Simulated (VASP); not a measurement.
# NaHg3 (Fm-3m) in VASP: further runs

NaHg3 is run at these levels: PBEsol+D4; tasks: single point, relaxation of cell and atoms.

Everything below comes from runs of VASP 6.6.1. Logs are shortened: lines on timing, memory, paths and dates and some standing lists are left out, and cuts for length are marked.

## 1. The cell of the first run

Symmetry: Fm-3m, No. 225, cubic system. The conventional cell has a = 6.924 Å, b = 6.924 Å, c = 6.924 Å, α = 90.00°, β = 90.00°, γ = 90.00°. Na (site symmetry m-3m) has 14 Hg at 3.00 to 3.46 Å within 3.9 Å. Hg (site symmetry -43m) has 4 Na at 3.00 Å and 10 Hg at 3.00 to 3.46 Å within 3.9 Å. Hg (site symmetry m-3m) has 8 Hg at 3.00 Å and 6 Na at 3.46 Å within 3.9 Å.

## 2. Single point, PBEsol+D4

The input, INCAR:

```
SYSTEM = NaHg3
ALGO = Normal
EDIFF = 1E-7
ENCUT = 520
GGA = PS
ISIF = 2
ISMEAR = -1
IVDW = 13
LASPH = .TRUE.
LCHARG = .FALSE.
LREAL = .FALSE.
LWAVE = .FALSE.
NBANDS = 30
NELM = 80
PREC = Accurate
SIGMA = 0.15
```

The input, KPOINTS:

```
k-points
0
G
  4 4 4
  0 0 0
```

The input, POSCAR:

```
NaHg3
1.0
    0.0000000000      3.4619376516      3.4619376516
    3.4619376516      0.0000000000      3.4619376516
    3.4619376516      3.4619376516      0.0000000000
Na Hg
1 3
Direct
    0.0000000000      0.0000000000      0.0000000000
    0.2500000000      0.2500000000      0.2500000000
    0.7500000000      0.7500000000      0.7500000000
    0.5000000000      0.5000000000      0.5000000000
```

Potentials or basis: VASP PAW PBE potentials, release 64 (Na_pv, Hg).

Launch:

```bash
> cat potpaw_PBE.64/Na_pv/POTCAR potpaw_PBE.64/Hg/POTCAR > POTCAR
> mpirun -np 1 vasp_std > vasp.out
```

OUTCAR:

```text
SYSTEM = NaHg3
   EDIFF = 1E-7
   ENCUT = 520
   GGA = PS
   ISIF = 2
   ISMEAR = -1
   IVDW = 13
   LASPH = .TRUE.
   LREAL = .FALSE.
   NELM = 80
   PREC = Accurate

 ion  position               nearest neighbor table
   1  0.000  0.000  0.000-   3 3.00   3 3.00   3 3.00   2 3.00   3 3.00   2 3.00   2 3.00   2 3.00

   2  0.250  0.250  0.250-   1 3.00   1 3.00   1 3.00   1 3.00   4 3.00   4 3.00   4 3.00   4 3.00
                             3 3.46   3 3.46   3 3.46   3 3.46   3 3.46   3 3.46
   3  0.750  0.750  0.750-   4 3.00   4 3.00   4 3.00   1 3.00   4 3.00   1 3.00   1 3.00   1 3.00
                             2 3.46   2 3.46   2 3.46   2 3.46   2 3.46   2 3.46
   4  0.500  0.500  0.500-   2 3.00   2 3.00   2 3.00   2 3.00   3 3.00   3 3.00   3 3.00   3 3.00

  LATTYP: Found a face centered cubic cell.
 ALAT       =     6.9238753032

  Lattice vectors:

 A1 = (   0.0000000000,   3.4619376516,   3.4619376516)
 A2 = (   3.4619376516,   0.0000000000,   3.4619376516)
 A3 = (   3.4619376516,   3.4619376516,   0.0000000000)

Analysis of symmetry for initial positions (statically):
=====================================================================
 Subroutine PRICEL returns:
 Original cell was already a primitive cell.

 Routine SETGRP: Setting up the symmetry group for a
 face centered cubic supercell.

 Subroutine GETGRP returns: Found 48 space group operations
 (whereof 48 operations were pure point group operations)
 out of a pool of 48 trial point group operations.

The static configuration has the point symmetry O_h .

Analysis of symmetry for dynamics (positions and initial velocities):
=====================================================================
 Subroutine PRICEL returns:
 Original cell was already a primitive cell.

 Routine SETGRP: Setting up the symmetry group for a
 face centered cubic supercell.

 Subroutine GETGRP returns: Found 48 space group operations
 (whereof 48 operations were pure point group operations)
 out of a pool of 48 trial point group operations.

The dynamic configuration has the point symmetry O_h .

 Subroutine INISYM returns: Found 48 space group operations
 (whereof 48 operations are pure point group operations),
 and found     1 'primitive' translations

----------------------------------------------------------------------------------------

                                     Primitive cell

  volume of cell :      82.9827

  direct lattice vectors                    reciprocal lattice vectors
     0.000000000  3.461937652  3.461937652    -0.144427789  0.144427789  0.144427789
     3.461937652  0.000000000  3.461937652     0.144427789 -0.144427789  0.144427789
     3.461937652  3.461937652  0.000000000     0.144427789  0.144427789 -0.144427789

  length of vectors
     4.895919179  4.895919179  4.895919179     0.250156268  0.250156268  0.250156268

  position of ions in fractional coordinates (direct lattice)
     0.000000000  0.000000000  0.000000000
     0.250000000  0.250000000  0.250000000
     0.750000000  0.750000000  0.750000000
     0.500000000  0.500000000  0.500000000

  ion indices of the primitive-cell ions
   primitive index   ion index
                 1           1
                 2           2
                 3           3
                 4           4

----------------------------------------------------------------------------------------

 KPOINTS: k-points

Automatic generation of k-mesh.
 Grid dimensions read from file:
 generate k-points for:    4    4    4

 Generating k-lattice:

  Cartesian coordinates                     Fractional coordinates (reciprocal lattice)
    -0.036106947  0.036106947  0.036106947     0.250000000  0.000000000  0.000000000
     0.036106947 -0.036106947  0.036106947     0.000000000  0.250000000  0.000000000
     0.036106947  0.036106947 -0.036106947     0.000000000  0.000000000  0.250000000

  Length of vectors
     0.062539067  0.062539067  0.062539067

  Shift w.r.t. Gamma in fractional coordinates (k-lattice)
     0.000000000  0.000000000  0.000000000

 Subroutine IBZKPT returns following result:
 ===========================================

 Found      8 irreducible k-points:

 Following reciprocal coordinates:
            Coordinates               Weight
  0.000000  0.000000  0.000000      1.000000
  0.250000  0.000000  0.000000      8.000000
  0.500000  0.000000  0.000000      4.000000
  0.250000  0.250000  0.000000      6.000000
  0.500000  0.250000  0.000000     24.000000
 -0.250000  0.250000  0.000000     12.000000
  0.500000  0.500000  0.000000      3.000000
 -0.250000  0.500000  0.250000      6.000000
   k-points           NKPTS =      8   k-points in BZ     NKDIM =      8   number of bands    NBANDS=     30
   number of dos      NEDOS =    301   number of ions     NIONS =      4
   total plane-waves  NPLWV =  46656
   dimension x,y,z NGX =    36 NGY =   36 NGZ =   36
   dimension x,y,z NGXF=    72 NGYF=   72 NGZF=   72
   ions per type =               1   3
   NGX,Y,Z   is equivalent  to a cutoff of  12.22, 12.22, 12.22 a.u.
   NGXF,Y,Z  is equivalent  to a cutoff of  24.45, 24.45, 24.45 a.u.
 SYSTEM =  NaHg3
   PREC   = accura    normal or accurate (medium, high low for compatibility)
   ISTART =      0    job   : 0-new  1-cont  2-samecut
   ICHARG =      2    charge: 1-file 2-atom 10-const
   ISPIN  =      1    spin polarized calculation?
   LNONCOLLINEAR =      F non collinear calculations
   LSORBIT =      F    spin-orbit coupling
   LASPH  =      T    aspherical Exc in radial PAW
   ENCUT  =  520.0 eV  38.22 Ry    6.18 a.u.   9.10  9.10  9.10*2*pi/ulx,y,z
   NELM   =     80;   NELMIN=  2; NELMDL= -5     # of ELM steps
   EDIFF  = 0.1E-06   stopping-criterion for ELM
   LREAL  =      F    real-space projection
   EDIFFG = 0.1E-05   stopping-criterion for IOM
   NSW    =      0    number of steps for IOM
   IBRION =     -1    ionic relax: 0-MD 1-quasi-New 2-CG
   NFREE  =      0    steps in history (QN), initial steepest desc. (CG)
   ISIF   =      2    stress and relaxation
   ISYM   =      2    0-nonsym 1-usesym 2-fastsym
   POTIM  = 0.5000    time-step for ionic-motion
   TEBEG  =    0.0;   TEEND  =   0.0 temperature during run
   PSTRESS=    0.0 pullay stress
   NELECT =      43.0000    total number of electrons
   NUPDOWN=      -1.0000    fix difference up-down
   EMIN   =  10.00;   EMAX   =-10.00  energy-range for DOS
   EFERMI =   0.00;   METHOD = LEGACY
   ISMEAR =    -1;   SIGMA  =   0.15  broadening in eV -4-tet -1-fermi 0-gaus
   EFERMI_NEDOS =   21; number of points for ismear=-14 and -15
   IALGO  =     38    algorithm
   IMIX   =      4    mixing-type and parameters
     AMIX     =   0.40;   BMIX     =  1.00
     AMIX_MAG =   1.60;   BMIX_MAG =  1.00
  volume/ion in A,a.u.               =      20.75       140.00
  Fermi-wavevector in a.u.,A,eV,Ry     =   1.314927  2.484852 23.524933  1.729034
  Thomas-Fermi vector in A             =   2.445146
   LORBIT       =      0    0 simple, 1 ext, 2 COOP (PROOUT), +10 PAW based schemes
   GGA     = PS    functional components
   LHFCALC =     F    Hartree Fock is set to
   AEXX    =    0.0000 exact exchange contribution
   IVDW    =    13    specifies the selected vdW correction
   LEPSILON=     F    determine dielectric tensor
   LRPA    =     F    only Hartree local field effects (RPA)
 non-spin polarized calculation
  energy-cutoff  :      520.00
  volume of cell :       82.98
 maximum number of plane-waves:      2252
   NGX = 19   NGY = 19   NGZ = 19

 number of electron      42.9999994 magnetization

 Free energy of the ion-electron system (eV)
  ---------------------------------------------------
  ext. energy  EPLUGINS =         0.00000000
  ---------------------------------------------------
  free energy    TOTEN  =        -3.67092147 eV

  energy without entropy =       -3.55305397  energy(sigma->0) =       -3.61198772

 E-fermi :   3.3977     XC(G=0): -10.9153

 val. band max:        3.3815171841   @ k =   0.2500   0.2500   0.0000
 cond. band min:       3.5993541685   @ k =   0.2500   0.0000   0.0000
 fundamental gap:      0.2178369844
 Fermi energy:         3.3977276877

 k-point     1 :       0.0000    0.0000    0.0000
  band No.  band energies     occupation
      1     -20.8661      2.00000
      2     -20.8661      2.00000
      3     -20.8661      2.00000
      4      -6.0221      2.00000
      5      -4.9489      2.00000
      6      -4.9489      2.00000
[... 22 lines left out ...]
     29       8.9994      0.00000
     30       8.9994      0.00000

 k-point     2 :       0.2500    0.0000    0.0000
  band No.  band energies     occupation
      1     -20.8676      2.00000
      2     -20.8662      2.00000
      3     -20.8662      2.00000
      4      -5.4481      2.00000
      5      -4.7631      2.00000
      6      -4.7631      2.00000
[... 22 lines left out ...]
     29       9.7561      0.00000
     30      11.9682      0.00000

 k-point     3 :       0.5000    0.0000    0.0000
  band No.  band energies     occupation
      1     -20.8691      2.00000
      2     -20.8664      2.00000
      3     -20.8663      2.00000
      4      -4.7713      2.00000
      5      -4.7344      2.00000
      6      -4.7344      2.00000
[... 22 lines left out ...]
     29      11.6767      0.00000
     30      12.8079      0.00000

 k-point     4 :       0.2500    0.2500    0.0000
  band No.  band energies     occupation
      1     -20.8679      2.00000
      2     -20.8663      2.00000
      3     -20.8663      2.00000
      4      -5.3216      2.00000
      5      -4.7296      2.00000
      6      -4.7156      2.00000
[... 22 lines left out ...]
     29      11.1489      0.00000
     30      11.1489      0.00000

 k-point     5 :       0.5000    0.2500    0.0000
  band No.  band energies     occupation
      1     -20.8686      2.00000
      2     -20.8670      2.00000
      3     -20.8664      2.00000
      4      -4.9226      2.00000
      5      -4.8752      2.00000
      6      -4.7993      2.00000
[... 22 lines left out ...]
     29      12.5487      0.00000
     30      13.3647      0.00000

 k-point     6 :      -0.2500    0.2500    0.0000
  band No.  band energies     occupation
      1     -20.8682      2.00000
      2     -20.8671      2.00000
      3     -20.8663      2.00000
      4      -4.9921      2.00000
      5      -4.8225      2.00000
      6      -4.7246      2.00000
[... 22 lines left out ...]
     29      11.6345      0.00000
     30      13.4491      0.00000

 k-point     7 :       0.5000    0.5000    0.0000
  band No.  band energies     occupation
      1     -20.8693      2.00000
      2     -20.8665      2.00000
      3     -20.8665      2.00000
      4      -5.0562      2.00000
      5      -5.0456      2.00000
      6      -4.7470      2.00000
[... 22 lines left out ...]
     29      13.5472      0.00000
     30      13.5741      0.00000

 k-point     8 :      -0.2500    0.5000    0.2500
  band No.  band energies     occupation
      1     -20.8679      2.00000
      2     -20.8679      2.00000
      3     -20.8666      2.00000
      4      -4.9532      2.00000
      5      -4.9532      2.00000
      6      -4.7658      2.00000
[... 22 lines left out ...]
     29      13.6836      0.00000
     30      13.7338      0.00000

------------------------ aborting loop because EDIFF is reached ----------------------------------------

  DFT-D4 for vdW energy calculation

  Edisp (eV):   -0.80322

  FORCE on cell =-STRESS in cart. coord.  units (eV):
  Direction    XX          YY          ZZ          XY          YZ          ZX
  --------------------------------------------------------------------------------------
  -------------------------------------------------------------------------------------
  Total       1.22882     1.22882     1.22882     0.00000    -0.00000     0.00000
  in kB      23.72525    23.72525    23.72525     0.00000    -0.00000     0.00000
  external pressure =       23.73 kB  Pullay stress =        0.00 kB

 VOLUME and BASIS-vectors are now :
 -----------------------------------------------------------------------------
  energy-cutoff  :      520.00
  volume of cell :       82.98
      direct lattice vectors                 reciprocal lattice vectors
     0.000000000  3.461937652  3.461937652    -0.144427789  0.144427789  0.144427789
     3.461937652  0.000000000  3.461937652     0.144427789 -0.144427789  0.144427789
     3.461937652  3.461937652  0.000000000     0.144427789  0.144427789 -0.144427789

 POSITION                                       TOTAL-FORCE (eV/Angst)
 -----------------------------------------------------------------------------------
      0.00000      0.00000      0.00000        -0.000000      0.000000     -0.000000
      1.73097      1.73097      1.73097         0.000000      0.000000     -0.000000
      5.19291      5.19291      5.19291        -0.000000     -0.000000      0.000000
      3.46194      3.46194      3.46194        -0.000000      0.000000     -0.000000
 -----------------------------------------------------------------------------------
    total drift:                                0.000000      0.000000      0.000000

  FREE ENERGIE OF THE ION-ELECTRON SYSTEM (eV)
  ---------------------------------------------------
  free  energy   TOTEN  =        -4.4741382869 eV

  energy  without entropy=       -4.3562707870  energy(sigma->0) =       -4.41520454
```

Run time: 42 s. Hardware: 1 thread of Intel Xeon 8259CL, shared host; peak memory 0.21 GiB.

Results:

| Quantity | Value |
| --- | --- |
| Free energy | -4.4741 eV |
| Pressure | 2.4 GPa |
| Band gap on the k mesh | zero (an odd number of electrons rules out a gap without spin polarisation) |
| Dispersion energy per atom | -0.201 eV |

Levels at points of the mesh, in eV from the Fermi level:
```
           k point  band 18  band 19  band 20  band 21  band 22  band 23  band 24  band 25
(0.00, 0.00, 0.00)    -6.57    -6.57    -0.55     1.67     2.48     2.48     2.48     3.73
(0.50, 0.00, 0.00)    -6.41    -5.99    -5.48    -0.03     1.33     1.33     2.70     3.38
(0.50, 0.50, 0.00)    -6.32    -5.13    -4.81    -1.89    -1.40    -1.40     2.27     8.21
```

Caveat: the k points lie up to 0.39 Å⁻¹ apart, too coarse for converged energies and pressures of a metal; the PAW data sets were made with another functional, which shifts forces and pressure a little; spin-orbit coupling is left out, which moves the levels of the heavy elements.

## 3. Relaxation of cell and atoms, PBEsol+D4, target pressure 2 GPa, at which the enthalpy is minimised

This run uses another cell than the first one, of 24.54 Å³/atom.

The input, INCAR:

```
SYSTEM = NaHg3
ALGO     = Normal         ! electronic algorithm
EDIFF    = 1E-6           ! SCF threshold, eV
EDIFFG   = -0.1           ! ionic threshold
ENCUT    = 600            ! plane-wave cutoff, eV
GGA      = PS             ! functional
IBRION   = 2              ! ionic algorithm
ISIF     = 3              ! what is computed and relaxed
ISMEAR   = -1             ! smearing method
IVDW     = 13             ! dispersion correction
LASPH    = .True.         ! aspherical terms in the spheres
LCHARG   = .False.        ! write CHGCAR
LREAL    = .False.        ! projectors in reciprocal space
LWAVE    = .False.        ! write WAVECAR
NELM     = 60             ! most SCF steps
NSW      = 60             ! ionic steps
PREC     = Accurate       ! precision mode
PSTRESS  = 20.0         
SIGMA    = 0.15           ! smearing width, eV
```

The input, KPOINTS:

```
k-points
0
Gamma
  4 4 4
  0 0 0
```

The input, POSCAR:

```
NaHg3
1.0
    0.0000000000      3.6610800000      3.6610800000
    3.6610800000      0.0000000000      3.6610800000
    3.6610800000      3.6610800000      0.0000000000
Na Hg
1 3
Direct
    0.0000000000      0.0000000000      0.0000000000
    0.2500000000      0.2500000000      0.2500000000
    0.7500000000      0.7500000000      0.7500000000
    0.5000000000      0.5000000000      0.5000000000
```

Potentials or basis: VASP PAW PBE potentials, release 64 (Na_pv, Hg).

Launch:

```bash
> cat potpaw_PBE.64/Na_pv/POTCAR potpaw_PBE.64/Hg/POTCAR > POTCAR
> mpirun -np 1 vasp_std > vasp.out
```

It took 2.1 min on 1 thread of Intel Xeon 8259CL, shared host; peak memory 0.27 GiB.

Results (log left out):

```
Free energy                                                : -4.4868 eV
Relaxed volume                                             : 20.96 Å³/atom
Relaxed cell                                               : a = 4.912 Å, b = 4.912 Å, c = 4.912 Å, α = 60.00°, β = 60.00°, γ = 60.00°
Space group after relaxing (to 0.1 Å)                      : Fm-3m (No. 225)
Energy change on relaxing (the run minimises the enthalpy) : -10.8 meV/atom
Ionic steps                                                : 3
Pressure after relaxing                                    : 2.0 GPa
Band gap on the k mesh                                     : zero (an odd number of electrons rules out a gap without spin polarisation)
Dispersion energy per atom                                 : -0.199 eV
```

Step by step:
```
step  energy change (eV)  largest force (eV/Å)  pressure (GPa)  volume (Å³)
   1              0.0000                0.0000           -2.24        98.14
   2             -0.0712                0.0000           -0.15        89.21
   3             -0.0433                0.0000            1.98        83.82
```

Final structure:
```yaml
crystal:
  lattice:
    - [0.00000, 3.47357, 3.47357]
    - [3.47357, 0.00000, 3.47357]
    - [3.47357, 3.47357, 0.00000]
  atoms:
    - { symbol: Na, position: [0.00000, 0.00000, 0.00000] }
    - { symbol: Hg, position: [0.25000, 0.25000, 0.25000] }
    - { symbol: Hg, position: [0.75000, 0.75000, 0.75000] }
    - { symbol: Hg, position: [0.50000, 0.50000, 0.50000] }
```

Levels at points of the mesh, in eV from the Fermi level:
| k point | band 18 | band 19 | band 20 | band 21 | band 22 | band 23 | band 24 | band 25 |
| --- | --- | --- | --- | --- | --- | --- | --- | --- |
| (0.00, 0.00, 0.00) | -6.55 | -6.55 | -0.58 | 1.63 | 2.48 | 2.48 | 2.48 | 3.71 |
| (0.50, 0.00, 0.00) | -6.39 | -5.94 | -5.46 | -0.06 | 1.34 | 1.34 | 2.68 | 3.36 |
| (0.50, 0.50, 0.00) | -6.31 | -5.11 | -4.78 | -1.91 | -1.36 | -1.36 | 2.23 | 8.16 |

Caveat: the k points lie up to 0.39 Å⁻¹ apart in the final cell, too coarse for converged energies and pressures of a metal; the cell is relaxed towards a set pressure, so the run minimises the enthalpy, not the energy; the PAW data sets were made with another functional, which shifts forces and pressure a little; spin-orbit coupling is left out, which moves the levels of the heavy elements.

The gap in the log of VASP goes by the Fermi energy; the results here count the filled bands.